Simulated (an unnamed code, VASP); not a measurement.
# Si3N4 in two plane-wave programs

Wanted: the spread between two codes on one cell, functional and k mesh.

Method: plane waves, with VASP 6.6.1 beside it; single point at r2SCAN and single point at LDA, in the unnamed code.

### Step 1. Starting point

Symmetry: P6_3/m, No. 176, hexagonal system. Conventional cell: a = 7.628 Å, b = 7.628 Å, c = 2.911 Å, α = 90.00°, β = 90.00°, γ = 120.00°. Nearest to Si lie 4 N at 1.73 to 1.74 Å. N has 3 Si at 1.73 Å nearest. N has 3 Si at 1.74 Å nearest. Farther neighbours and most contacts between anions are not listed.

As a file:

```cif
data_structure
_symmetry_space_group_name_H-M 'P6_3/m'
_symmetry_Int_Tables_number 176
_cell_length_a 7.6279
_cell_length_b 7.6279
_cell_length_c 2.9114
_cell_angle_alpha 90.000
_cell_angle_beta 90.000
_cell_angle_gamma 120.000
_cell_volume 146.70
loop_
_atom_site_label
_atom_site_type_symbol
_atom_site_symmetry_multiplicity
_atom_site_Wyckoff_symbol
_atom_site_fract_x
_atom_site_fract_y
_atom_site_fract_z
_atom_site_occupancy
Si1 Si 6 h 0.17396 0.76758 0.25000 1
N1 N 2 c 0.33333 0.66667 0.25000 1
N2 N 6 h 0.33003 0.02965 0.25000 1
```

### Step 2. VASP: single point, r2SCAN

A single point gives forces, pressure and levels at one fixed geometry, so differences don't come from the geometry; what else differs is listed under the comparison.

Lines of VASP's logs that name or quote its potential files are left out.

The input, INCAR:

```
SYSTEM = Si3N4
PREC = Accurate
ENCUT = 520
EDIFF = 1E-06
NELM = 100
ISMEAR = 0
SIGMA = 0.02
LREAL = .FALSE.
ALGO = Normal
METAGGA = R2SCAN
LASPH = .TRUE.
NBANDS = 46
LORBIT = 11
LWAVE = .FALSE.
LCHARG = .FALSE.
KPAR = 4
```

The input, POSCAR:

```
Si3N4
1.0
    7.6279389462     -0.0000000021      0.0000000000
   -3.8139694763      6.6059889094      0.0000000000
    0.0000000000      0.0000000000      2.9113792520
Si N
6 8
Direct
    0.1739618493      0.7675785540      0.2500000000
    0.4063832953      0.1739618493      0.7500000000
    0.2324214460      0.4063832953      0.2500000000
    0.8260381507      0.2324214460      0.7500000000
    0.5936167047      0.8260381507      0.2500000000
    0.7675785540      0.5936167047      0.7500000000
    0.3333333330      0.6666666670      0.2500000000
    0.6666666670      0.3333333330      0.7500000000
    0.3300264676      0.0296463643      0.2500000000
    0.3003801034      0.3300264676      0.7500000000
    0.9703536357      0.3003801034      0.2500000000
    0.6699735324      0.9703536357      0.7500000000
    0.6996198966      0.6699735324      0.2500000000
    0.0296463643      0.6996198966      0.7500000000
```

The input, KPOINTS:

```
Automatic mesh
0
Gamma
4 4 8
0 0 0
```

Potentials, in the order of the species: Si and N (PBE family, release 64).

The run is started by

```console
mpirun -np 4 vasp_std
```

Numbers of over 12 decimals in the logs are rounded to 6 here.

The log of the run:

```text
[banner, memory and clock lines left out]
running    4 mpi-ranks, on    1 nodes
 distrk:  each k-point on    1 cores,    4 groups
 distr:  one band on    1 cores,    1 groups

 POSCAR found type information on POSCAR SiN
 POSCAR found :  2 types and      14 ions
|                                                                             |
|               ----> ADVICE to this user running VASP <----                  |
|                                                                             |
|     You enforced a specific xc type in the INCAR file but a different       |
|     [... a line on the potential file left out ...]
|     I HOPE YOU KNOW WHAT YOU ARE DOING!                                     |
|                                                                             |

 LDA part: xc-table for (None), standard interpolation
 POSCAR, INCAR and KPOINTS ok, starting setup
 FFT: planning ... GRIDC
 FFT: planning ... GRID_SOFT
 FFT: planning ... GRID
 WAVECAR not read
 entering main loop
       N       E                     dE             d eps       ncg     rms          rms(c)
DAV:   1     0.250338846644E+03    0.25034E+03   -0.32438E+04  1840   0.133E+03
DAV:   2    -0.153909631361E+03   -0.40425E+03   -0.38491E+03  2366   0.283E+02
DAV:   3    -0.177296371121E+03   -0.23387E+02   -0.23234E+02  2368   0.714E+01
DAV:   4    -0.177633785223E+03   -0.33741E+00   -0.33645E+00  2304   0.936E+00
DAV:   5    -0.177641215495E+03   -0.74303E-02   -0.74254E-02  2274   0.133E+00    0.302E+01
DAV:   6    -0.143485300541E+03    0.34156E+02   -0.40224E+01  2236   0.252E+01    0.165E+01
DAV:   7    -0.144017591544E+03   -0.53229E+00   -0.51747E+00  2320   0.934E+00    0.729E+00
DAV:   8    -0.144146023761E+03   -0.12843E+00   -0.26772E-01  2164   0.263E+00    0.191E+00
DAV:   9    -0.144153089229E+03   -0.70655E-02   -0.81630E-02  2272   0.136E+00    0.490E-01
DAV:  10    -0.144153851846E+03   -0.76262E-03   -0.21471E-03  2210   0.259E-01    0.289E-01
DAV:  11    -0.144154543287E+03   -0.69144E-03   -0.11596E-03  2068   0.188E-01    0.474E-02
DAV:  12    -0.144154542903E+03    0.38370E-06   -0.45549E-05  2376   0.360E-02    0.358E-02
DAV:  13    -0.144154540142E+03    0.27609E-05   -0.11864E-05  2104   0.154E-02    0.124E-02
DAV:  14    -0.144154540093E+03    0.49002E-07   -0.10744E-06  1592   0.600E-03
   1 F= -.14415454E+03 E0= -.14415454E+03  d E =-.662610E-34
```

OUTCAR, selected parts (step 2):

```text
ion  position               nearest neighbor table
   1  0.174  0.768  0.250-   7 1.73  14 1.74  14 1.74   9 1.74   5 3.00   3 3.00   6 3.06   6 3.06
                             2 3.06   2 3.06
   2  0.406  0.174  0.750-   8 1.73   9 1.74   9 1.74  10 1.74   4 3.00   6 3.00   1 3.06   1 3.06
                             3 3.06   3 3.06
   3  0.232  0.406  0.250-   7 1.73  10 1.74  10 1.74  11 1.74   5 3.00   1 3.00   4 3.06   4 3.06
                             2 3.06   2 3.06
   4  0.826  0.232  0.750-   8 1.73  11 1.74  11 1.74  12 1.74   2 3.00   6 3.00   3 3.06   3 3.06
                             5 3.06   5 3.06
   5  0.594  0.826  0.250-   7 1.73  12 1.74  12 1.74  13 1.74   1 3.00   3 3.00   4 3.06   4 3.06
                             6 3.06   6 3.06
   6  0.768  0.594  0.750-   8 1.73  13 1.74  13 1.74  14 1.74   2 3.00   4 3.00   1 3.06   1 3.06
                             5 3.06   5 3.06
   7  0.333  0.667  0.250-   1 1.73   5 1.73   3 1.73
   8  0.667  0.333  0.750-   4 1.73   2 1.73   6 1.73
   9  0.330  0.030  0.250-   2 1.74   2 1.74   1 1.74
  10  0.300  0.330  0.750-   3 1.74   3 1.74   2 1.74
  11  0.970  0.300  0.250-   4 1.74   4 1.74   3 1.74
  12  0.670  0.970  0.750-   5 1.74   5 1.74   4 1.74
  13  0.700  0.670  0.250-   6 1.74   6 1.74   5 1.74
  14  0.030  0.700  0.750-   1 1.74   1 1.74   6 1.74

  LATTYP: Found a hexagonal cell.
 ALAT       =     7.6279389462
 C/A-ratio  =     0.3816731194

 Subroutine GETGRP returns: Found 12 space group operations
 (whereof  6 operations were pure point group operations)

The static configuration has the point symmetry S_6 .
 The point group associated with its full space group is C_6h.

 Found     20 irreducible k-points:

   k-points           NKPTS =     20   k-points in BZ     NKDIM =     20   number of bands    NBANDS=     46

   dimension x,y,z NGX =    60 NGY =   60 NGZ =   24
   dimension x,y,z NGXF=   120 NGYF=  120 NGZF=   48

   ENCUT  =  520.0 eV  38.22 Ry    6.18 a.u.  14.18 14.18  5.41*2*pi/ulx,y,z

   NELECT =      64.0000    total number of electrons

 k-points in reciprocal lattice and weights: Automatic mesh
   0.00000000  0.00000000  0.00000000       0.008
   0.25000000  0.00000000  0.00000000       0.047
   0.50000000  0.00000000  0.00000000       0.023
   0.25000000  0.25000000  0.00000000       0.047
   0.00000000  0.00000000  0.12500000       0.016
   0.25000000  0.00000000  0.12500000       0.094
   0.50000000  0.00000000  0.12500000       0.047
   0.25000000  0.25000000  0.12500000       0.094
   0.00000000  0.00000000  0.25000000       0.016
[...]
0.50000000  0.00000000  0.50000000       0.023
   0.25000000  0.25000000  0.50000000       0.047

 average (electrostatic) potential at core
       1 -85.4021       2 -85.4021       3 -85.4021       4 -85.4021       5 -85.4021
       6 -85.4021       7 -63.4870       8 -63.4870       9 -63.8372      10 -63.8372
      11 -63.8372      12 -63.8372      13 -63.8372      14 -63.8372

 E-fermi :   6.5969

 k-point     1 :       0.0000    0.0000    0.0000
  band No.  band energies     occupation
    ...
     28       5.1327      2.00000
     29       5.1327      2.00000
     30       5.9694      2.00000
     31       6.0446      2.00000
     32       6.2359      2.00000
     33      11.4145      0.00000
     34      11.6566      0.00000
     35      11.9871      0.00000
     36      11.9871      0.00000
     37      12.3050      0.00000
    ...

 k-point     2 :       0.2500    0.0000    0.0000
  band No.  band energies     occupation
    ...
     28       4.8317      2.00000
     29       5.0879      2.00000
     30       5.8729      2.00000
     31       6.0241      2.00000
     32       6.2186      2.00000
     33      11.5583      0.00000
     34      11.8319      0.00000
     35      12.0076      0.00000
     36      12.0259      0.00000
     37      12.4322      0.00000
    ...

 k-point     3 :       0.5000    0.0000    0.0000
  band No.  band energies     occupation
    ...
     28       4.7179      2.00000
     29       5.0808      2.00000
     30       5.6528      2.00000
     31       6.1022      2.00000
     32       6.1784      2.00000
     33      11.6830      0.00000
     34      11.8034      0.00000
     35      11.9767      0.00000
     36      12.3649      0.00000
     37      12.7396      0.00000
    ...

  Total       -2.1742038     -2.1742038     -2.1377906     -0.0000011      0.0000000      0.0000000
  in kB      -23.7447172    -23.7447172    -23.3470451     -0.0000122      0.0000000      0.0000000
  external PRESSURE =     -23.6121598 kB  Pullay stress =       0.0000000 kB

  energy-cutoff  :      520.00
  volume of cell :      146.70
      direct lattice vectors                 reciprocal lattice vectors
     7.627938946 -0.000000002  0.000000000     0.131097012  0.075688895  0.000000000
    -3.813969476  6.605988909  0.000000000     0.000000000  0.151377790  0.000000000
     0.000000000  0.000000000  2.911379252     0.000000000  0.000000000  0.343479813

 POSITION                                       TOTAL-FORCE (eV/Angst)
 -----------------------------------------------------------------------------------
     -1.60055      5.07062      0.72784        -0.006395      0.072377     -0.000000
      2.43638      1.14919      2.18353        -0.065878      0.030650     -0.000000
      0.22296      2.68456      0.72784        -0.059483     -0.041727     -0.000000
      5.41452      1.53537      2.18353         0.006395     -0.072377     -0.000000
      1.37759      5.45680      0.72784         0.065878     -0.030650     -0.000000
      3.59101      3.92143      2.18353         0.059483      0.041727      0.000000
     -0.00000      4.40399      0.72784         0.000000     -0.000000     -0.000000
      3.81397      2.20200      2.18353        -0.000000     -0.000000      0.000000
      2.40435      0.19584      0.72784        -0.014955      0.039890     -0.000000
      1.03257      2.18015      2.18353        -0.042023      0.006994      0.000000
      6.25616      1.98431      0.72784        -0.027068     -0.032896     -0.000000
      1.40962      6.41015      2.18353         0.014955     -0.039890     -0.000000
      2.78140      4.42584      0.72784         0.042023     -0.006994      0.000000
     -2.44219      4.62168      2.18353         0.027068      0.032896      0.000000
 -----------------------------------------------------------------------------------
    total drift:                               -0.000000      0.000000     -0.000000

  FREE ENERGIE OF THE ION-ELECTRON SYSTEM (eV)
  ---------------------------------------------------
  free  energy   TOTEN  =      -144.1545400930 eV

  energy  without entropy=     -144.1545400930  energy(sigma->0) =     -144.15454009

 total charge
# of ion       s       p       d       tot
------------------------------------------
    1        0.664   0.970   0.000   1.634
    2        0.664   0.970   0.000   1.634
    3        0.664   0.970   0.000   1.634
    4        0.664   0.970   0.000   1.634
    5        0.664   0.970   0.000   1.634
    6        0.664   0.970   0.000   1.634
    7        1.233   2.765   0.000   3.998
    8        1.233   2.765   0.000   3.998
    9        1.229   2.752   0.000   3.981
   10        1.229   2.752   0.000   3.981
   11        1.229   2.752   0.000   3.981
   12        1.229   2.752   0.000   3.981
   13        1.229   2.752   0.000   3.981
   14        1.229   2.752   0.000   3.981
--------------------------------------------------
tot         13.827  27.863   0.000  41.690

[... 3 further parts left out ...]
```

The PAW data sets were made with PBE, which is usual practice but a small mismatch for other functionals.

### Step 3. The unnamed code: single point, r2SCAN

The unnamed code runs on its default PAW (the set named soft_2) files.

The same cell, functional, mesh and smearing now go to the unnamed code, which takes its cutoff from its data sets.

The input, input.yaml:

```yaml
crystal:
  lattice:
    - [7.6279389462, -2.1e-09, 0.0]
    - [-3.8139694763, 6.6059889094, 0.0]
    - [0.0, 0.0, 2.911379252]
  atoms:
    - { symbol: Si, position: [0.1739618493, 0.767578554, 0.25] }
    - { symbol: Si, position: [0.4063832953, 0.1739618493, 0.75] }
    - { symbol: Si, position: [0.232421446, 0.4063832953, 0.25] }
    - { symbol: Si, position: [0.8260381507, 0.232421446, 0.75] }
    - { symbol: Si, position: [0.5936167047, 0.8260381507, 0.25] }
    - { symbol: Si, position: [0.767578554, 0.5936167047, 0.75] }
    - { symbol: "N", position: [0.333333333, 0.666666667, 0.25] }
    - { symbol: "N", position: [0.666666667, 0.333333333, 0.75] }
    - { symbol: "N", position: [0.3300264676, 0.0296463643, 0.25] }
    - { symbol: "N", position: [0.3003801034, 0.3300264676, 0.75] }
    - { symbol: "N", position: [0.9703536357, 0.3003801034, 0.25] }
    - { symbol: "N", position: [0.6699735324, 0.9703536357, 0.75] }
    - { symbol: "N", position: [0.6996198966, 0.6699735324, 0.25] }
    - { symbol: "N", position: [0.0296463643, 0.6996198966, 0.75] }
hamiltonian:
  xc: r2scan
  pseudopotentials: { kind: paw }
kpoints:
  mp_grid: { grid: [4, 4, 8] }
scf:
  occupations: { method: gaussian, width: 0.02 }
  n_extra_bands: 7
output:
  forces: true
  stress: true
  eigenvalues: true
```

The run is started by

```console
dft run input.yaml --threads 8 --pin off --max-ram 18432MiB --backend cpu --events-out ev --progress --plain --runs-dir out
```

The log of the run:

```text
Warning: the atoms were moved onto the symmetric positions of the space group found under crystal.symmetry.tolerance 1.0e-5 (fractional; no operation is sought that the atoms, as they stand in a round, miss by more than twice it, and no atom is moved by as much as it), and the run uses the moved positions. Before a round's move an operation carried an atom to 7.63e-9 Å from where it should land, the largest such dist [...]
scf.n_extra_bands = 7 over 32 filled bands (N_el = 64.0): the run solves 39 bands
Engine: dft, aarch64-unknown-linux-gnu
Pseudopotentials: kind: paw
Pseudopotential: Si, paw, valence charge 4, recommended cutoff 500 eV (meta_gga), Si.paw
Pseudopotential: N, paw, valence charge 5, recommended cutoff 500 eV (meta_gga), N.paw
Functional definition: r2SCAN
  parameter k0 = 0.174
  parameter k1 = 0.065
  parameter a1 = 4.9479
  exchange = r2scan_x(k0 = k0, k1 = k1, a1 = a1)
  correlation = r2scan_c
Crystal: 14 atoms, lattice volume = 146.705 Å³
Basis set: ecut = 500 eV, 3731 PW (Γ), exchange–correlation on 240×240×96 points (64 copies of the dense FFT grid, shifted against one another)
Bands: 39, of which v1, the nominal top of the filled ones, is band 32 counted from 1 (31 counted from 0)
Symmetry: 12 space group operations
Space group: P63/m (ITA 176), of the structure as read, at distance tolerance 5.3e-5 Å
k-points: 20 of 128
Non-local potential: Si, projectors of the file, l = 0: 2, l = 1: 2, l = 2: 2
Non-local potential: N, projectors of the file, l = 0: 2, l = 1: 2, l = 2: 1
PAW form: soft (Blöchl's): semilocal exchange-correlation on the pseudo side does not see the compensation charge
PAW frozen core: Si, regenerated for the run's functional (the file was generated under x = pbe(κ = 0.804, μ = 0.219515), c = pbe(β = 0.066725))
PAW frozen core: N, regenerated for the run's functional (the file was generated under x = pbe(κ = 0.804, μ = 0.219515), c = pbe(β = 0.066725))
PAW one-centre angular grid: Si, 302 points (default); XC on 160 Gauss nodes
PAW one-centre angular grid: N, 302 points (default); XC on 160 Gauss nodes
Initial density: superposition of atomic densities (neutral atoms: chi_scale 0, normalization atom), corrected by the library's trained network
Initial wavefunctions: pseudopotential atomic-orbital guess
Functional: x = r2scan, c = r2scan; τ floored in thin density (d = 2e-4 eV/Å³)
SCF iter   1: F=—  HF=-6930.439617 eV  |F-HF|=—  |Δ(HF+E_count)|=         —  Δρ=7.87e-3  dr2=8.55e-2  dr2_τ=1.58e0  ethr=1.77e-3  ⟨swp⟩=10.8  Hψ=4394  notcnv=0
preconditioner: auto → Resta (q_TF=auto, 2.376 Å⁻¹)  ε∞=4.0  [insulator: Δε(μ)=5.015 eV  Ē_g=14.168 eV  σ=0.020 eV  W_gap=1.00  n_scr=32 (ndim 8)  ℏωp=24.5 eV  f_vac=0.034  D(μ)=0.00/eV (n_scr^D=0)  ε∞_Penn≈4.0]
SCF iter   2: F=—  HF=-6930.844525 eV  |F-HF|=—  |Δ(HF+E_count)|=   4.05e-1  Δρ=5.60e-3  dr2=3.26e-2  dr2_τ=8.48e-4  ethr=1.34e-4  ⟨swp⟩=3.2  Hψ=1793  notcnv=0  defer=41
SCF iter   3: F=—  HF=-6930.840291 eV  |F-HF|=—  |Δ(HF+E_count)|=   4.23e-3  Δρ=6.85e-4  dr2=3.62e-4  dr2_τ=1.79e-4  ethr=5.09e-5  ⟨swp⟩=2.0  Hψ=1318  notcnv=0  defer=41
SCF iter   4: F=—  HF=-6930.840561 eV  |F-HF|=—  |Δ(HF+E_count)|=   2.70e-4  Δρ=2.05e-4  dr2=4.66e-5  dr2_τ=6.78e-6  ethr=5.66e-7  ⟨swp⟩=2.0  Hψ=1385  notcnv=0  defer=41
SCF iter   5: F=—  HF=-6930.840437 eV  |F-HF|=—  |Δ(HF+E_count)|=   1.24e-4  Δρ=8.80e-5  dr2=9.84e-6  dr2_τ=1.71e-6  ethr=7.28e-8  ⟨swp⟩=2.0  Hψ=1376  notcnv=0  defer=41
SCF iter   6: F=—  HF=-6930.840438 eV  |F-HF|=—  |Δ(HF+E_count)|=   3.84e-7  Δρ=1.60e-5  dr2=5.33e-7  dr2_τ=2.16e-8  ethr=1.54e-8  ⟨swp⟩=2.0  Hψ=1284  notcnv=0  defer=41
SCF iter   7: F=-6930.840438 eV  HF=-6930.840438 eV  |F-HF|=8.47e-9  |Δ(HF+E_count)|=   2.16e-7  Δρ=5.51e-6  dr2=5.78e-8  dr2_τ=1.72e-9  ethr=1.56e-10  ⟨swp⟩=12.8  Hψ=3801  notcnv=0
SCF 1 converged in 7 iterations: F = -6930.840438 eV  dr2 = 5.78e-8
  greatest PAW one-centre occupation: 0.798 electrons in one spin orbital (limit 2), on the N atom at site 7 (counted from 0), in its partial waves of l = 0
SCF converged after 7 iterations
Free energy (F): -6930.840438 eV
Harris-Foulkes:  -6930.840438 eV  (|F-HF|=8.47e-9)
Internal energy: -6930.840438 eV  (E = F + TS)
E sigma→0 (E₀):  -6930.840438 eV
Fermi energy:    10.431195 eV
--- Per-component energies (eV) ---
  E_band       = 24.281734
  E_kinetic    = 1356.945049
  E_local      = -2157.823163  (includes V_loc(G=0)·N_el)
  E_nonlocal   = 498.225986
  E_hartree    = 726.792426
  E_xc         = -803.470207
  E_vxc        = -1002.166852  (∫ρ·V_xc dr)
  E_paw        = -4152.864988  (= ΣΔE_a)
  E_vpaw       = -178.470108  (= ΣTr[D̂ρ^β])
  E_aug_tail   = 0.000166  (compensation charges beyond the density's cutoff)
  E_vtau       = 53.986707  (kinetic-family band-sum trace: ∫τ·v_τ [+ j·A + Jᵃ·Aᵃ] dr)
  E_ewald      = -2397.950593
  E_core_change = -0.695115  (= ΣΔE_core)
  E_smearing   = -0.000000  (= −TS)
  E_closure    = -0.000000  (closes the sum)
  Σ components = -6930.840438   (vs F -6930.840438, Δ=0.00e0)
--- Forces (eV/Å), atoms counted from 1 ---
  atom   1  Si    -0.00547901     0.07106820     0.00000000
  atom   2  Si    -0.06428637     0.03078913     0.00000000
  atom   3  Si    -0.05880736    -0.04027906     0.00000000
  atom   4  Si     0.00547901    -0.07106820     0.00000000
  atom   5  Si     0.06428637    -0.03078913     0.00000000
  atom   6  Si     0.05880736     0.04027906     0.00000000
  atom   7  N     -0.00000000    -0.00000000     0.00000000
  atom   8  N      0.00000000    -0.00000000     0.00000000
  atom   9  N     -0.01429849     0.04033590     0.00000000
  atom  10  N     -0.04208116     0.00778509     0.00000000
  atom  11  N     -0.02778266    -0.03255081     0.00000000
  atom  12  N      0.01429849    -0.04033590     0.00000000
  atom  13  N      0.04208116    -0.00778509     0.00000000
  atom  14  N      0.02778266     0.03255081     0.00000000
  max |Σ_I F_I| component: 2.08e-17 eV/Å
--- Stress (GPa, compression-positive) ---
       -2.234237      -0.000007       0.000000
        0.000007      -2.234237       0.000000
        0.000000       0.000000      -2.142179
  P = ⅓ Tr σ = -2.2036 GPa (-22.036 kbar)
--- Band table (eV; the first three rows and the last of 20) ---
  k-point 0: bands = [... 28 lower, 6.6432, 7.4734, 7.5505, 7.7406, 12.9273, 13.1375, 13.4924, 13.4924, ... 3 higher]
  k-point 1: bands = [... 28 lower, 6.6724, 6.8435, 7.0311, 7.9350, 13.7476, 14.0804, 14.3703, 14.3703, ... 3 higher]
  k-point 2: bands = [... 28 lower, 6.3352, 6.6077, 6.6077, 7.8735, 14.2882, 14.2882, 14.9329, 15.3603, ... 3 higher]
  k-point 19: bands = [... 28 lower, 6.4622, 6.4622, 6.8237, 6.8237, 13.4646, 13.4646, 14.2563, 14.2563, ... 3 higher]
```

It took 5.3 s on 8 threads of Arm Neoverse N1, shared host; peak memory 1.1 GiB; 38 s of CPU time.

The run ends at a pressure of -2.20 GPa, with forces up to 0.071 eV/Å.

(Continued in part 2 of 2.)

[Lines on the potential files, build, host, timing and source positions are cut from VASP's logs without a mark.]

[Logs are printed without paths, hosts, clocks, repeated set-up lines and the standing remarks that a program may print on its own settings, such as how far it seeks lower states.]

[Hosts, paths, dates, database ids (printed as entryN), source tags and the programs' standing remarks are cut or masked in the printed files.]
